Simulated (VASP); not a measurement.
# NaHg3 (Pm-3m) in VASP: a series of runs

The runs below take NaHg3 through single point, with r2SCAN.

Program: VASP 6.6.1. These are calculated values, not measurements. Logs are shortened: lines on timing, memory, paths and dates and some standing lists are left out, and cuts for length are marked.

### 1 The cell of the first run

Symmetry: Pm-3m, No. 221, cubic system. Conventional cell: a = 4.641 Å, b = 4.641 Å, c = 4.641 Å, α = 90.00°, β = 90.00°, γ = 90.00°. Hg (site symmetry 4/mmm) has 8 Hg at 3.28 Å and 4 Na at 3.28 Å within 4.3 Å. Within 4.3 Å of Na (site symmetry m-3m) lie 12 Hg at 3.28 Å.

### 2 Single point, r2SCAN

POSCAR

```
NaHg3
1.0
    4.6406293736      0.0000000000      0.0000000000
    0.0000000000      4.6406293736      0.0000000000
    0.0000000000      0.0000000000      4.6406293736
Hg Na
3 1
Direct
    0.0000000000      0.5000000000      0.5000000000
    0.5000000000      0.0000000000      0.5000000000
    0.5000000000      0.5000000000      0.0000000000
    0.0000000000      0.0000000000      0.0000000000
```

INCAR.step1

```
ALGO = Normal
EDIFF = 1E-4
ENCUT = 520
GGA = PE
ISMEAR = 0
LASPH = True
LCHARG = False
LREAL = False
LWAVE = True
NBANDS = 30
NELM = 100
PREC = Accurate
SIGMA = 0.05
```

INCAR.step2

```
ALGO = Normal
EDIFF = 1E-7
ENCUT = 520
ISIF = 2
ISMEAR = 0
ISTART = 1
LASPH = True
LCHARG = False
LMIXTAU = True
LREAL = False
LWAVE = False
METAGGA = R2SCAN
NBANDS = 30
NELM = 100
PREC = Accurate
SIGMA = 0.05
```

KPOINTS

```
k-points
0
Gamma
  8 8 8
```

Potentials or basis: VASP PAW PBE potentials, release 64 (Hg, Na_pv).

Launch:

```console
cat potpaw_PBE.64/Hg/POTCAR potpaw_PBE.64/Na_pv/POTCAR > POTCAR
cp INCAR.step1 INCAR
mpirun -np 1 vasp_std > vasp.out
cp INCAR.step2 INCAR
mpirun -np 1 vasp_std > vasp.out
```

OUTCAR:

```text
EDIFF = 1E-7
   ENCUT = 520
   ISIF = 2
   ISMEAR = 0
   ISTART = 1
   LASPH = True
   LREAL = False
   METAGGA = R2SCAN
   NELM = 100
   PREC = Accurate

 ion  position               nearest neighbor table
   1  0.000  0.500  0.500-   2 3.28   3 3.28   4 3.28   3 3.28   4 3.28   2 3.28   4 3.28   4 3.28
                             2 3.28   3 3.28   3 3.28   2 3.28
   2  0.500  0.000  0.500-   1 3.28   3 3.28   4 3.28   3 3.28   4 3.28   1 3.28   3 3.28   3 3.28
                             1 3.28   4 3.28   4 3.28   1 3.28
   3  0.500  0.500  0.000-   1 3.28   2 3.28   4 3.28   1 3.28   2 3.28   2 3.28   4 3.28   2 3.28
                             1 3.28   4 3.28   1 3.28   4 3.28
   4  0.000  0.000  0.000-   1 3.28   2 3.28   3 3.28   1 3.28   2 3.28   1 3.28   3 3.28   1 3.28
                             2 3.28   3 3.28   2 3.28   3 3.28

  LATTYP: Found a simple cubic cell.
 ALAT       =     4.6406293736

  Lattice vectors:

 A1 = (   4.6406293736,   0.0000000000,   0.0000000000)
 A2 = (   0.0000000000,   4.6406293736,   0.0000000000)
 A3 = (   0.0000000000,   0.0000000000,   4.6406293736)

Analysis of symmetry for initial positions (statically):
=====================================================================
 Subroutine PRICEL returns:
 Original cell was already a primitive cell.

 Routine SETGRP: Setting up the symmetry group for a
 simple cubic supercell.

 Subroutine GETGRP returns: Found 48 space group operations
 (whereof 48 operations were pure point group operations)
 out of a pool of 48 trial point group operations.

The static configuration has the point symmetry O_h .

Analysis of symmetry for dynamics (positions and initial velocities):
=====================================================================
 Subroutine PRICEL returns:
 Original cell was already a primitive cell.

 Routine SETGRP: Setting up the symmetry group for a
 simple cubic supercell.

 Subroutine GETGRP returns: Found 48 space group operations
 (whereof 48 operations were pure point group operations)
 out of a pool of 48 trial point group operations.

The dynamic configuration has the point symmetry O_h .

 Subroutine INISYM returns: Found 48 space group operations
 (whereof 48 operations are pure point group operations),
 and found     1 'primitive' translations

----------------------------------------------------------------------------------------

                                     Primitive cell

  volume of cell :      99.9380

  direct lattice vectors                    reciprocal lattice vectors
     4.640629374  0.000000000  0.000000000     0.215488012  0.000000000  0.000000000
     0.000000000  4.640629374  0.000000000     0.000000000  0.215488012  0.000000000
     0.000000000  0.000000000  4.640629374     0.000000000  0.000000000  0.215488012

  length of vectors
     4.640629374  4.640629374  4.640629374     0.215488012  0.215488012  0.215488012

  position of ions in fractional coordinates (direct lattice)
     0.000000000  0.500000000  0.500000000
     0.500000000  0.000000000  0.500000000
     0.500000000  0.500000000  0.000000000
     0.000000000  0.000000000  0.000000000

  ion indices of the primitive-cell ions
   primitive index   ion index
                 1           1
                 2           2
                 3           3
                 4           4

----------------------------------------------------------------------------------------

 KPOINTS: k-points

Automatic generation of k-mesh.
 Grid dimensions read from file:
 generate k-points for:    8    8    8

 Generating k-lattice:

  Cartesian coordinates                     Fractional coordinates (reciprocal lattice)
     0.026936002  0.000000000  0.000000000     0.125000000  0.000000000  0.000000000
     0.000000000  0.026936002  0.000000000     0.000000000  0.125000000  0.000000000
     0.000000000  0.000000000  0.026936002     0.000000000  0.000000000  0.125000000

  Length of vectors
     0.026936002  0.026936002  0.026936002

  Shift w.r.t. Gamma in fractional coordinates (k-lattice)
     0.000000000  0.000000000  0.000000000

 Subroutine IBZKPT returns following result:
 ===========================================

 Found     35 irreducible k-points:

 Following reciprocal coordinates:
            Coordinates               Weight
  0.000000  0.000000  0.000000      1.000000
  0.125000  0.000000  0.000000      6.000000
  0.250000  0.000000  0.000000      6.000000
  0.375000  0.000000  0.000000      6.000000
  0.500000  0.000000  0.000000      3.000000
  0.125000  0.125000  0.000000     12.000000
[... 16 lines left out ...]
  0.375000  0.375000  0.125000     24.000000
  0.500000  0.375000  0.125000     24.000000
 [... further k-points ...]
   k-points           NKPTS =     35   k-points in BZ     NKDIM =     35   number of bands    NBANDS=     30
   number of dos      NEDOS =    301   number of ions     NIONS =      4
   total plane-waves  NPLWV =  46656
   dimension x,y,z NGX =    36 NGY =   36 NGZ =   36
   dimension x,y,z NGXF=    72 NGYF=   72 NGZF=   72
   ions per type =               3   1
   NGX,Y,Z   is equivalent  to a cutoff of  12.90, 12.90, 12.90 a.u.
   NGXF,Y,Z  is equivalent  to a cutoff of  25.79, 25.79, 25.79 a.u.
 SYSTEM =  unknown system
   PREC   = accura    normal or accurate (medium, high low for compatibility)
   ISTART =      1    job   : 0-new  1-cont  2-samecut
   ICHARG =      0    charge: 1-file 2-atom 10-const
   ISPIN  =      1    spin polarized calculation?
   LNONCOLLINEAR =      F non collinear calculations
   LSORBIT =      F    spin-orbit coupling
   LASPH  =      T    aspherical Exc in radial PAW
   ENCUT  =  520.0 eV  38.22 Ry    6.18 a.u.   8.63  8.63  8.63*2*pi/ulx,y,z
   NELM   =    100;   NELMIN=  2; NELMDL=  0     # of ELM steps
   EDIFF  = 0.1E-06   stopping-criterion for ELM
   LREAL  =      F    real-space projection
   EDIFFG = 0.1E-05   stopping-criterion for IOM
   NSW    =      0    number of steps for IOM
   IBRION =     -1    ionic relax: 0-MD 1-quasi-New 2-CG
   NFREE  =      0    steps in history (QN), initial steepest desc. (CG)
   ISIF   =      2    stress and relaxation
   ISYM   =      2    0-nonsym 1-usesym 2-fastsym
   POTIM  = 0.5000    time-step for ionic-motion
   TEBEG  =    0.0;   TEEND  =   0.0 temperature during run
   PSTRESS=    0.0 pullay stress
   NELECT =      43.0000    total number of electrons
   NUPDOWN=      -1.0000    fix difference up-down
   EMIN   =  10.00;   EMAX   =-10.00  energy-range for DOS
   EFERMI =   0.00;   METHOD = LEGACY
   ISMEAR =     0;   SIGMA  =   0.05  broadening in eV -4-tet -1-fermi 0-gaus
   EFERMI_NEDOS =   21; number of points for ismear=-14 and -15
   IALGO  =     38    algorithm
   IMIX   =      4    mixing-type and parameters
     AMIX     =   0.40;   BMIX     =  1.00
     AMIX_MAG =   1.60;   BMIX_MAG =  1.00
  volume/ion in A,a.u.               =      24.98       168.60
  Fermi-wavevector in a.u.,A,eV,Ry     =   1.235912  2.335534 20.782595  1.527478
  Thomas-Fermi vector in A             =   2.370542
   LORBIT       =      0    0 simple, 1 ext, 2 COOP (PROOUT), +10 PAW based schemes
   METAGGA = R2SCAN    functional components
   LHFCALC =     F    Hartree Fock is set to
   AEXX    =    0.0000 exact exchange contribution
   IVDW    =     0    specifies the selected vdW correction
   LEPSILON=     F    determine dielectric tensor
   LRPA    =     F    only Hartree local field effects (RPA)
 non-spin polarized calculation
 Gauss-broadening in eV      SIGMA  =   0.05
  energy-cutoff  :      520.00
  volume of cell :       99.94
 maximum number of plane-waves:      2730
 NGX is ok and might be reduce to    36
   NGX = 17   NGY = 17   NGZ = 17

 number of electron      43.0000006 magnetization

 Free energy of the ion-electron system (eV)
  ---------------------------------------------------
  ext. energy  EPLUGINS =         0.00000000
  ---------------------------------------------------
  free energy    TOTEN  =      -152.47094904 eV

  energy without entropy =     -152.46931312  energy(sigma->0) =     -152.47013108

 E-fermi :   2.2967     XC(G=0): -10.3624

 val. band max:        2.2084353495   @ k =   0.1250   0.1250   0.1250
 cond. band min:       2.3166974170   @ k =   0.3750   0.3750   0.2500
 fundamental gap:      0.1082620674
 Fermi energy:         2.2966711673

 k-point     1 :       0.0000    0.0000    0.0000
  band No.  band energies     occupation
      1     -23.5266      2.00000
      2     -23.5266      2.00000
      3     -23.5266      2.00000
      4      -6.3362      2.00000
      5      -5.8524      2.00000
      6      -5.8524      2.00000
[... 22 lines left out ...]
     29      10.6047      0.00000
     30      10.6047      0.00000

 k-point     2 :       0.1250    0.0000    0.0000
  band No.  band energies     occupation
      1     -23.5270      2.00000
      2     -23.5267      2.00000
      3     -23.5267      2.00000
      4      -6.2369      2.00000
      5      -5.8386      2.00000
      6      -5.8087      2.00000
[... 22 lines left out ...]
     29      10.0339      0.00000
     30      10.5108      0.00000

 k-point     3 :       0.2500    0.0000    0.0000
  band No.  band energies     occupation
      1     -23.5279      2.00000
      2     -23.5267      2.00000
      3     -23.5267      2.00000
      4      -5.9933      2.00000
      5      -5.8030      2.00000
      6      -5.6815      2.00000
[... 22 lines left out ...]
     29       9.2476      0.00000
     30      10.7165      0.00000

 k-point     4 :       0.3750    0.0000    0.0000
  band No.  band energies     occupation
      1     -23.5288      2.00000
      2     -23.5267      2.00000
      3     -23.5267      2.00000
      4      -5.7637      2.00000
      5      -5.7511      2.00000
      6      -5.6449      2.00000
[... 22 lines left out ...]
     29      11.1267      0.00000
     30      11.2042      0.00000

 k-point     5 :       0.5000    0.0000    0.0000
  band No.  band energies     occupation
      1     -23.5292      2.00000
      2     -23.5268      2.00000
      3     -23.5268      2.00000
      4      -5.7460      2.00000
      5      -5.6662      2.00000
      6      -5.6113      2.00000
[... 22 lines left out ...]
     29      11.5248      0.00000
     30      11.5248      0.00000
[... 526 lines left out ...]
     29      10.2158      0.00000
     30      10.9653      0.00000

 k-point    22 :       0.5000    0.2500    0.1250
  band No.  band energies     occupation
      1     -23.5289      2.00000
      2     -23.5277      2.00000
      3     -23.5270      2.00000
      4      -5.7092      2.00000
      5      -5.5083      2.00000
      6      -5.4870      2.00000
[... 22 lines left out ...]
     29      10.2454      0.00000
     30      10.5273      0.00000

 k-point    23 :       0.3750    0.3750    0.1250
  band No.  band energies     occupation
      1     -23.5285      2.00000
      2     -23.5283      2.00000
      3     -23.5270      2.00000
      4      -5.7205      2.00000
      5      -5.5368      2.00000
      6      -5.4562      2.00000
[... 22 lines left out ...]
     29      10.2450      0.00000
     30      11.3683      0.00000

 k-point    24 :       0.5000    0.3750    0.1250
  band No.  band energies     occupation
      1     -23.5287      2.00000
      2     -23.5283      2.00000
      3     -23.5270      2.00000
      4      -5.6381      2.00000
      5      -5.5784      2.00000
      6      -5.4927      2.00000
[... 22 lines left out ...]
     29      10.1672      0.00000
     30      11.8285      0.00000

 [... further k-points ...]
[... 5 lines left out ...]
  --------------------------------------------------------------------------------------
  -------------------------------------------------------------------------------------
  Total        0.0365933      0.0365933      0.0365933     -0.0000000      0.0000000     -0.0000000
  in kB        0.5866532      0.5866532      0.5866532     -0.0000000      0.0000000     -0.0000000
  external PRESSURE =       0.5866532 kB  Pullay stress =       0.0000000 kB

 VOLUME and BASIS-vectors are now :
 -----------------------------------------------------------------------------
  energy-cutoff  :      520.00
  volume of cell :       99.94
      direct lattice vectors                 reciprocal lattice vectors
     4.640629374  0.000000000  0.000000000     0.215488012  0.000000000  0.000000000
     0.000000000  4.640629374  0.000000000     0.000000000  0.215488012  0.000000000
     0.000000000  0.000000000  4.640629374     0.000000000  0.000000000  0.215488012

 POSITION                                       TOTAL-FORCE (eV/Angst)
 -----------------------------------------------------------------------------------
      0.00000      2.32031      2.32031         0.000000      0.000000      0.000000
      2.32031      0.00000      2.32031         0.000000      0.000000      0.000000
      2.32031      2.32031      0.00000         0.000000      0.000000      0.000000
      0.00000      0.00000      0.00000         0.000000      0.000000      0.000000
 -----------------------------------------------------------------------------------
    total drift:                                0.000000      0.000000      0.000000

  FREE ENERGIE OF THE ION-ELECTRON SYSTEM (eV)
  ---------------------------------------------------
  free  energy   TOTEN  =      -152.4709490416 eV

  energy  without entropy=     -152.4693131151  energy(sigma->0) =     -152.47013108
```

Wall time 12 min (1 thread of AMD EPYC 9R45, shared host); peak memory 0.24 GiB.

What came out:

| Quantity | Value |
| --- | --- |
| Free energy | -152.4709 eV |
| Pressure | 0.1 GPa |

Levels at points of the mesh, in eV from the Fermi level:
| k point | band 17 | band 18 | band 19 | band 20 | band 21 | band 22 | band 23 | band 24 | band 25 | band 26 |
| --- | --- | --- | --- | --- | --- | --- | --- | --- | --- | --- |
| (0.00, 0.00, 0.00) | -6.44 | -6.44 | -6.44 | -0.58 | -0.58 | 0.29 | 0.29 | 0.29 | 5.45 | 6.79 |
| (0.50, 0.00, 0.00) | -6.84 | -6.49 | -6.44 | -5.68 | -0.33 | 2.19 | 2.19 | 3.77 | 3.78 | 3.87 |
| (0.50, 0.50, 0.00) | -7.05 | -7.02 | -5.00 | -4.01 | -4.01 | -1.45 | 3.96 | 4.41 | 4.41 | 4.81 |
| (0.50, 0.50, 0.50) | -6.58 | -6.58 | -2.71 | -2.71 | -2.71 | -1.57 | -0.92 | -0.92 | -0.92 | 4.14 |

Caveat: the PAW data sets were made with another functional, which shifts forces and pressure a little; spin-orbit coupling is left out, which moves the levels of the heavy elements.

### 3 Single point, r2SCAN

POSCAR is that of step 2.

INCAR.step1

```
SYSTEM = NaHg3
PREC = Accurate
ENCUT = 520
ISMEAR = 0
SIGMA = 0.05
LREAL = .False.
LASPH = .True.
NELM = 100
NBANDS = 30
GGA = PE
ALGO = Normal
EDIFF = 1E-4
LWAVE = .True.
LCHARG = .False.
```

INCAR.step2

```
SYSTEM = NaHg3
PREC = Accurate
ENCUT = 520
EDIFF = 1E-6
ISMEAR = 0
SIGMA = 0.05
LREAL = .False.
LASPH = .True.
NELM = 100
ALGO = Normal
ISIF = 2
LWAVE = .False.
LCHARG = .False.
METAGGA = R2SCAN
LMIXTAU = .True.
NBANDS = 30
ISTART = 1
```

KPOINTS

```
Automatic mesh
0
Gamma
  8 8 8
  0 0 0
```

Potentials or basis: VASP PAW PBE potentials, release 64 (Hg, Na_pv).

Launch:

```console
cat potpaw_PBE.64/Hg/POTCAR potpaw_PBE.64/Na_pv/POTCAR > POTCAR
cp INCAR.step1 INCAR
mpirun -np 1 vasp_std > vasp.out
cp INCAR.step2 INCAR
mpirun -np 1 vasp_std > vasp.out
```

Wall time 10 min (1 thread of AMD EPYC 9R45, shared host); peak memory 0.24 GiB.

The run converged. Its results:

```yaml
Free_energy: -152.4709 eV
Pressure: 0.1 GPa
```

Levels at points of the mesh, in eV from the Fermi level:
| k point | band 18 | band 19 | band 20 | band 21 | band 22 | band 23 | band 24 | band 25 |
| --- | --- | --- | --- | --- | --- | --- | --- | --- |
| (0.00, 0.00, 0.00) | -6.44 | -6.44 | -0.58 | -0.58 | 0.29 | 0.29 | 0.29 | 5.45 |
| (0.50, 0.00, 0.00) | -6.49 | -6.44 | -5.68 | -0.33 | 2.19 | 2.19 | 3.77 | 3.78 |
| (0.50, 0.50, 0.00) | -7.02 | -5.00 | -4.01 | -4.01 | -1.45 | 3.96 | 4.41 | 4.41 |
| (0.50, 0.50, 0.50) | -6.58 | -2.71 | -2.71 | -2.71 | -1.57 | -0.92 | -0.92 | -0.92 |

Caveat: the PAW data sets were made with another functional, which shifts forces and pressure a little; spin-orbit coupling is left out, which moves the levels of the heavy elements.
